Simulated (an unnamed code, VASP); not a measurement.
# Cross-check of CuRhO2 between VASP and the unnamed code

Aim: how closely do two programs agree when they are given the same cell, functional and k mesh? Of the first pair: The structure shown is the start of the unnamed-code relaxation below; VASP solves that cell, so the two are compared at the walk's first step.

Program: the unnamed code. Level of theory: plane waves, with VASP 6.6.1 beside it; HSE06. Results are calculated unless marked as measured.

## 1. Set-up

It takes space group R-3m (No. 166, trigonal). The conventional cell has a = 3.075 Å, b = 3.075 Å, c = 17.165 Å, α = 90.00°, β = 90.00°, γ = 120.00°. Nearest to Cu lie 2 O at 1.91 Å. Rh has 6 O at 2.02 Å nearest. O has 1 Cu at 1.91 Å and 3 Rh at 2.02 Å nearest. Farther neighbours and most contacts between anions are not listed.

## 2. The unnamed code: relaxation, HSE06

The unnamed code runs on its default PAW (the set named soft_2) files.

The two programs are compared at the cell with which this relaxation starts, whose forces are those of its first step.

Input file input.yaml:

```yaml
crystal:
  lattice:
    - [1.5375, 0.8876760389, 5.7216666667]
    - [-1.5375, 0.8876760389, 5.7216666667]
    - [0.0, -1.7753520778, 5.7216666667]
  atoms:
    - { symbol: Cu, position: [0.0, 0.0, 0.0] }
    - { symbol: Rh, position: [0.5, 0.5, 0.5] }
    - { symbol: O, position: [0.111, 0.111, 0.111] }
    - { symbol: O, position: [0.889, 0.889, 0.889] }
kpoints:
  mp_grid: { grid: [6, 6, 6] }
hamiltonian:
  xc: hse06
scf:
  occupations: { method: gaussian, width: 0.02 }
output:
  forces: true
  stress: true
  eigenvalues: true
relax:
  adjacent_minimum: "off"
  f_tol: 0.005
  max_steps: 15
  cell: { stress_tol: 0.03 }
```

Launch:

```console
> dft run input.yaml --threads 4 --pin off --max-ram 8192MiB --backend cpu --events-out ev --progress --plain --runs-dir out
```

Numbers of over 12 decimals in the logs are rounded to 6 here.

The program printed:

```text
basis.fft_grid_basis auto: the FFT boxes are laid along the combinations [[1, 0, -1], [0, 1, -1], [0, 0, 1]] of the cell's own vectors, 3.075, 3.075 and 5.991 Å long. The dense box has 24×24×45 points. Along the cell's own vectors, as sized, it would have 45×45×45, 3.52 times as many. Of the 12 symmetry operations that the crystal satisfies within crystal.symmetry.tolerance (time reversal apart; of a slab, those that [...]
Engine: dft, aarch64-unknown-linux-gnu
Pseudopotentials: kind: paw
Pseudopotential: Cu, paw, valence charge 19, recommended cutoff 420 eV (normal), Cu.paw
Pseudopotential: Rh, paw, valence charge 17, recommended cutoff 420 eV (normal), Rh.paw
Pseudopotential: O, paw, valence charge 6, recommended cutoff 420 eV (normal), O.paw
Functional definition: HSE06
  parameter a = 0.25
  parameter omega = 0.11/bohr
  exchange = pbe_x - a*pbe_x_sr(omega) + a*exact_x_sr(omega)
  correlation = pbe_c
Crystal: 4 atoms, lattice volume = 46.854 Å³
Basis set: ecut = 420 eV, 919 PW (Γ), FFT grids on a1−a3, a2−a3, a3, exchange–correlation on 48×48×90 points (8 copies of the dense FFT grid, shifted against one another)
Bands: 29, of which v1, the nominal top of the filled ones, is band 24 counted from 1 (23 counted from 0)
Symmetry: 12 space group operations
Space group: R-3m (ITA 166), of the structure as read, at distance tolerance 3.6e-5 Å
k-points: 32 of 216
Non-local potential: Cu, projectors of the file, l = 0: 3, l = 1: 2, l = 2: 3, l = 3: 1
Non-local potential: Rh, projectors of the file, l = 0: 3, l = 1: 2, l = 2: 2, l = 3: 1
Non-local potential: O, projectors of the file, l = 0: 2, l = 1: 2, l = 2: 1
PAW form: soft (Blöchl's): semilocal exchange-correlation on the pseudo side does not see the compensation charge
PAW frozen core: Cu, regenerated for the run's functional, and the local potential with it (the file was generated under x = pbe(κ = 0.804, μ = 0.219515), c = pbe(β = 0.066725))
PAW frozen core: Rh, regenerated for the run's functional, and the local potential with it (the file was generated under x = pbe(κ = 0.804, μ = 0.219515), c = pbe(β = 0.066725))
PAW frozen core: O, regenerated for the run's functional, and the local potential with it (the file was generated under x = pbe(κ = 0.804, μ = 0.219515), c = pbe(β = 0.066725))
PAW one-centre angular grid: Cu, 590 points (default); XC on 64 Gauss nodes
PAW one-centre angular grid: Rh, 590 points (default); XC on 64 Gauss nodes
PAW one-centre angular grid: O, 110 points (default); XC on 96 Gauss nodes
Initial density: superposition of atomic densities (neutral atoms: chi_scale 0, normalization atom), corrected by the library's trained network
Initial wavefunctions: pseudopotential atomic-orbital guess
Functional: x = pbe(κ = 0.804, μ = 0.219515), c = pbe(β = 0.066725), warm-up for x = pbe(κ = 0.804, μ = 0.219515) + 0.25 (exact − pbe) at short range (hse, ω = 0.207870 Å⁻¹), c = pbe(β = 0.066725); HSE06 as pw.x's `hse` composes it (authors' and Libxc's form: `xc: wpbeh`)
SCF iter   1: F=—  HF=-14160.352234 eV  |F-HF|=—  |Δ(HF+E_count)|=         —  Δρ=4.88e-3  dr2=1.06e-2  ethr=1.77e-3  ⟨swp⟩=8.4  Hψ=3892  notcnv=0
preconditioner: auto → none  [insulator: Δε(μ)=0.760 eV  Ē_g=10.079 eV  σ=0.020 eV  W_gap=1.00  n_scr=16 (ndim 8)  ℏωp=30.7 eV  f_vac=0.033  D(μ)=0.00/eV (n_scr^D=0)]
SCF iter   2: F=—  HF=-14160.357857 eV  |F-HF|=—  |Δ(HF+E_count)|=   5.62e-3  Δρ=8.92e-3  dr2=3.90e-2  ethr=2.22e-5  ⟨swp⟩=4.4  Hψ=2659  notcnv=0  defer=9
SCF iter   3: F=—  HF=-14160.351970 eV  |F-HF|=—  |Δ(HF+E_count)|=   5.89e-3  Δρ=2.21e-3  dr2=1.17e-3  ethr=2.22e-5  ⟨swp⟩=3.9  Hψ=2341  notcnv=0  defer=7
SCF iter   4: F=—  HF=-14160.351910 eV  |F-HF|=—  |Δ(HF+E_count)|=   6.02e-5  Δρ=9.76e-4  dr2=1.64e-4  ethr=2.44e-6  ⟨swp⟩=3.2  Hψ=1969  notcnv=0  defer=1
SCF iter   5: F=—  HF=-14160.351966 eV  |F-HF|=—  |Δ(HF+E_count)|=   5.64e-5  Δρ=3.47e-4  dr2=3.41e-5  ethr=3.42e-7  ⟨swp⟩=3.0  Hψ=2022  notcnv=0
iter 6 solved again at ethr=4.01e-9 eV; its pass at ethr=7.10e-8 eV (dr2=1.92e-6 eV) is discarded
SCF iter   6: F=—  HF=-14160.351970 eV  |F-HF|=—  |Δ(HF+E_count)|=   3.82e-6  Δρ=9.76e-5  dr2=1.88e-6  ethr=4.01e-9  ⟨swp⟩=3.2  Hψ=3677  notcnv=0
SCF iter   7: F=—  HF=-14160.351971 eV  |F-HF|=—  |Δ(HF+E_count)|=   1.25e-6  Δρ=1.18e-5  dr2=2.68e-8  ethr=3.93e-9  ⟨swp⟩=3.0  Hψ=1876  notcnv=0
SCF iter   8: F=—  HF=-14160.351971 eV  |F-HF|=—  |Δ(HF+E_count)|=   3.43e-8  Δρ=3.32e-6  dr2=1.50e-9  ethr=5.58e-11  ⟨swp⟩=4.0  Hψ=2525  notcnv=0
[...]
Mixer restart at iter 2: flushing history
[...]
SCF iter   6: F=-14161.490766 eV  HF=-14161.490766 eV  |F-HF|=1.82e-12  |Δ(HF+E_count)|=  3.46e-11  Δρ=6.07e-8  dr2=1.32e-12  ethr=1.33e-12 (applied; sched 1.00e-12)  ⟨swp⟩=2.2  Hψ=1703  notcnv=0
SCF 23 converged in 6 iterations: F = -14161.490766 eV  dr2 = 1.32e-12
  Residual-converged pass: ⟨swp⟩=4.1  Hψ=2948  notcnv=0  max |occ|·‖R‖ = 9.8e-9 eV (tolerance 1.0e-8 eV)  dr2=1.26e-12  dr2_onsite=1.76e-13  max |Δocc| = 0.0e0
hybrid outer 2: dexx = +2.191e-9 eV, tail = 7.52e-11 eV, Δε = 1.24e-4 eV (about 4.00e-6 eV left of the loop's levels), ΔF = 4.38e-4 eV/Å (tail 6.58e-5)
[...]
preconditioner: auto → none  [insulator: Δε(μ)=2.376 eV  Ē_g=12.707 eV  σ=0.020 eV  W_gap=1.00  n_scr=16 (ndim 8)  ℏωp=30.8 eV  f_vac=0.041  D(μ)=0.00/eV (n_scr^D=0)]
SCF iter   2: F=—  HF=-14161.490718 eV  |F-HF|=—  |Δ(HF+E_count)|=  5.24e-10  Δρ=2.94e-6  dr2=2.43e-9  ethr=2.06e-12  ⟨swp⟩=4.0  Hψ=2558  notcnv=0
SCF iter   3: F=—  HF=-14161.490718 eV  |F-HF|=—  |Δ(HF+E_count)|=  2.75e-10  Δρ=1.15e-6  dr2=4.83e-10  ethr=2.06e-12  ⟨swp⟩=4.0  Hψ=2344  notcnv=0
SCF iter   4: F=—  HF=-14161.490719 eV  |F-HF|=—  |Δ(HF+E_count)|=   1.90e-8  Δρ=9.70e-7  dr2=2.37e-10  ethr=2.03e-12 (applied; sched 1.00e-12)  ⟨swp⟩=4.8  Hψ=2566  notcnv=0
SCF iter   5: F=—  HF=-14161.490719 eV  |F-HF|=—  |Δ(HF+E_count)|=  4.55e-11  Δρ=3.94e-7  dr2=3.48e-11  ethr=1.24e-12 (applied; sched 1.00e-12)  ⟨swp⟩=2.0  Hψ=1696  notcnv=0
SCF iter   6: F=-14161.490719 eV  HF=-14161.490719 eV  |F-HF|=0.00e0  |Δ(HF+E_count)|=  1.82e-12  Δρ=1.29e-7  dr2=3.49e-12  ethr=1.24e-12 (applied; sched 1.00e-12)  ⟨swp⟩=2.0  Hψ=1696  notcnv=0
SCF 24 converged in 6 iterations: F = -14161.490719 eV  dr2 = 3.49e-12
  Residual-converged pass: ⟨swp⟩=4.0  Hψ=2843  notcnv=0  max |occ|·‖R‖ = 9.7e-9 eV (tolerance 1.0e-8 eV)  dr2=3.63e-12  dr2_onsite=1.09e-12  max |Δocc| = 0.0e0
hybrid outer 1: dexx = +1.901e-8 eV, tail = 4.82e-11 eV
Exchange kernel: α = 0.2500, screened, ω = 0.2079 Å⁻¹, Wigner–Seitz truncation, v(0) = 1043.5942 eV·Å³, q-mesh 6×6×6, nearest image of the exchange supercell L = 18.49 Å, pair-density grid 18×18×40, without the augmentation charges, whose exchange is taken in its separable form by FFT convolution over the k-point mesh (the finest that the files' search goes to), smooth part of the exact exchange by density-matrix convolution
Frozen-core exchange: fock
SCF iter   1: F=—  HF=-14161.490719 eV  |F-HF|=—  |Δ(HF+E_count)|=         —  Δρ=3.31e-7  dr2=2.72e-11  ethr=2.22e-12 (applied; sched 1.00e-12)  ⟨swp⟩=10.5  Hψ=2502  notcnv=0
preconditioner: auto → none  [insulator: Δε(μ)=2.376 eV  Ē_g=12.388 eV  σ=0.020 eV  W_gap=1.00  n_scr=16 (ndim 8)  ℏωp=30.8 eV  f_vac=0.041  D(μ)=0.00/eV (n_scr^D=0)]
SCF iter   2: F=-14161.490719 eV  HF=-14161.490719 eV  |F-HF|=5.46e-12  |Δ(HF+E_count)|=  3.64e-12  Δρ=4.48e-8  dr2=5.14e-13  ethr=1.24e-12 (applied; sched 1.00e-12)  ⟨swp⟩=2.0  Hψ=1696  notcnv=0
SCF 25 converged in 2 iterations: F = -14161.490719 eV  dr2 = 5.14e-13
  Residual-converged pass: ⟨swp⟩=4.0  Hψ=2890  notcnv=0  max |occ|·‖R‖ = 9.6e-9 eV (tolerance 1.0e-8 eV)  dr2=1.17e-12  dr2_onsite=2.03e-13  max |Δocc| = 0.0e0
hybrid outer 2: dexx = +7.390e-13 eV, tail = 1.28e-12 eV, Δε = 6.77e-6 eV (about 1.61e-6 eV left of the loop's levels), ΔF = 1.55e-6 eV/Å (tail 1.65e-5)
relax step   8: F+E_penalty+E_count = -14161.49071851 eV  Δ(F+E_penalty+E_count) = +4.722e-5 eV  max|allowed force component| = 4.208e-4 eV/Å  Δτ_max = 0.0000 Å  P = -0.001 GPa  Ω = 46.593 Å³  stress off target by 2.39e-3 GPa  SCF on the basis re-selected at this cell (its energy is not comparable with the rows above)  (8 SCF iters)
basis re-selected at this cell: Δ(F+E_penalty+E_count) = +4.722e-5 eV, ΔP = -0.000 GPa vs the last step (what re-selecting the basis moved, of the pressure what is left beyond the Pulay correction that the steps carried, after the strain that the cell walked since its last selection, with what the two solves' SCF thresholds leave and, on support functions, any second-order correction that the steps lacked; it is no m [...]
hybrid SCF converged: 2 outer / 8 inner (+0 warm-up), last move |dexx| = 7.39e-13 eV, tail = 1.28e-12 eV
Stability not checked: this state was not tested for a lower state beside it, because the functional holds exact exchange (a hybrid, or Hartree-Fock), whose exchange loop this test does not read (fock_operator; see scf.lower_state_search)
Free energy (F): -14161.490719 eV
Frozen-core exchange: fock
Harris-Foulkes:  -14161.490719 eV  (|F-HF|=5.46e-12)
Internal energy: -14161.490719 eV  (E = F + TS)
E sigma→0 (E₀):  -14161.490719 eV
Fermi energy:    12.698795 eV
--- Per-component energies (eV) ---
  E_band       = -765.768979
  E_kinetic    = 1223.754741
  E_local      = -7491.599933  (includes V_loc(G=0)·N_el)
  E_nonlocal   = 853.462197
  E_hartree    = 3089.928346
  E_xc         = -363.773748
  E_vxc        = -457.612311  (∫ρ·V_xc dr)
  E_exx        = -210.559048  (= α·E_x^exact, valence–valence)
  E_paw        = -5459.419702  (= ΣΔE_a)
  E_vpaw       = -652.518509  (= ΣTr[D̂ρ^β])
  E_aug_tail   = 0.006258  (compensation charges beyond the density's cutoff)
  E_ewald      = -5802.492437
  E_core_change = -0.797393  (= ΣΔE_core)
  E_smearing   = -0.000000  (= −TS)
  E_closure    = 0.000001  (closes the sum)
  Σ components = -14161.490719   (vs F -14161.490719, Δ=0.00e0)
--- Forces (eV/Å), atoms counted from 1 ---
  atom   1  Cu    -0.00000000     0.00000000    -0.00000000
  atom   2  Rh     0.00000000     0.00000000     0.00000000
  atom   3  O      0.00000000     0.00000000     0.00042079
  atom   4  O     -0.00000000    -0.00000000    -0.00042079
  max |Σ_I F_I| component: 6.56e-31 eV/Å
--- Stress (GPa, compression-positive) ---
       -0.000412      -0.000000      -0.000000
       -0.000000      -0.000412       0.000000
       -0.000000       0.000000      -0.002389
  P = ⅓ Tr σ = -0.0011 GPa (-0.011 kbar)
--- Band table (eV; the first three rows and the last of 32) ---
  k-point 0: bands = [... 20 lower, 9.0048, 9.4563, 9.4563, 10.5372, 15.2462, 16.1750, 16.1750, 19.7448, ... 1 higher]
  k-point 1: bands = [... 20 lower, 9.1116, 9.8935, 10.1728, 10.5971, 15.2960, 15.7413, 15.9890, 20.8766, ... 1 higher]
  k-point 2: bands = [... 20 lower, 9.4621, 10.3049, 10.4787, 10.7686, 14.9455, 15.8078, 16.0483, 20.9664, ... 1 higher]
  k-point 31: bands = [... 20 lower, 9.1682, 10.0727, 10.0727, 10.9685, 15.9192, 15.9192, 16.5557, 18.1407, ... 1 higher]
--- Relaxed structure (6 steps of the walk, 6 accepted, 2 SCFs on fresh bases) ---
  F+E_penalty+E_count = -14161.49071851 eV   max|allowed force component| = 4.208e-4 eV/Å   (the final SCF, on the basis selected at the relaxed cell)
  cell:  # Å, volume = 46.5932 Å³
    - [1.540491, 0.889403, 5.667783]
    - [-1.540491, 0.889403, 5.667783]
    - [-3.1643233944333197e-18, -1.778806, 5.667783]
  atoms:
    - { symbol: Cu, position: [0, 0, 0] }
    - { symbol: Rh, position: [0.5, 0.5, 0.5] }
    - { symbol: O, position: [0.108298, 0.108298, 0.108298] }
    - { symbol: O, position: [0.891702, 0.891702, 0.891702] }
```

Run time: 3.9 min. Hardware: 4 threads of Arm Neoverse V1, shared host; peak memory 2.5 GiB.

(Continued in part 2 of 2.)

[Lines on the potential files, build, host, timing and source positions are cut from VASP's logs without a mark.]

[Logs are printed without paths, hosts, clocks, repeated set-up lines and the standing remarks that a program may print on its own settings, such as how far it seeks lower states.]

[Hosts, paths, dates, database ids (printed as entryN), source tags and the programs' standing remarks are cut or masked in the printed files.]

[VASP runs that did not converge can be left out without a line of their own.]
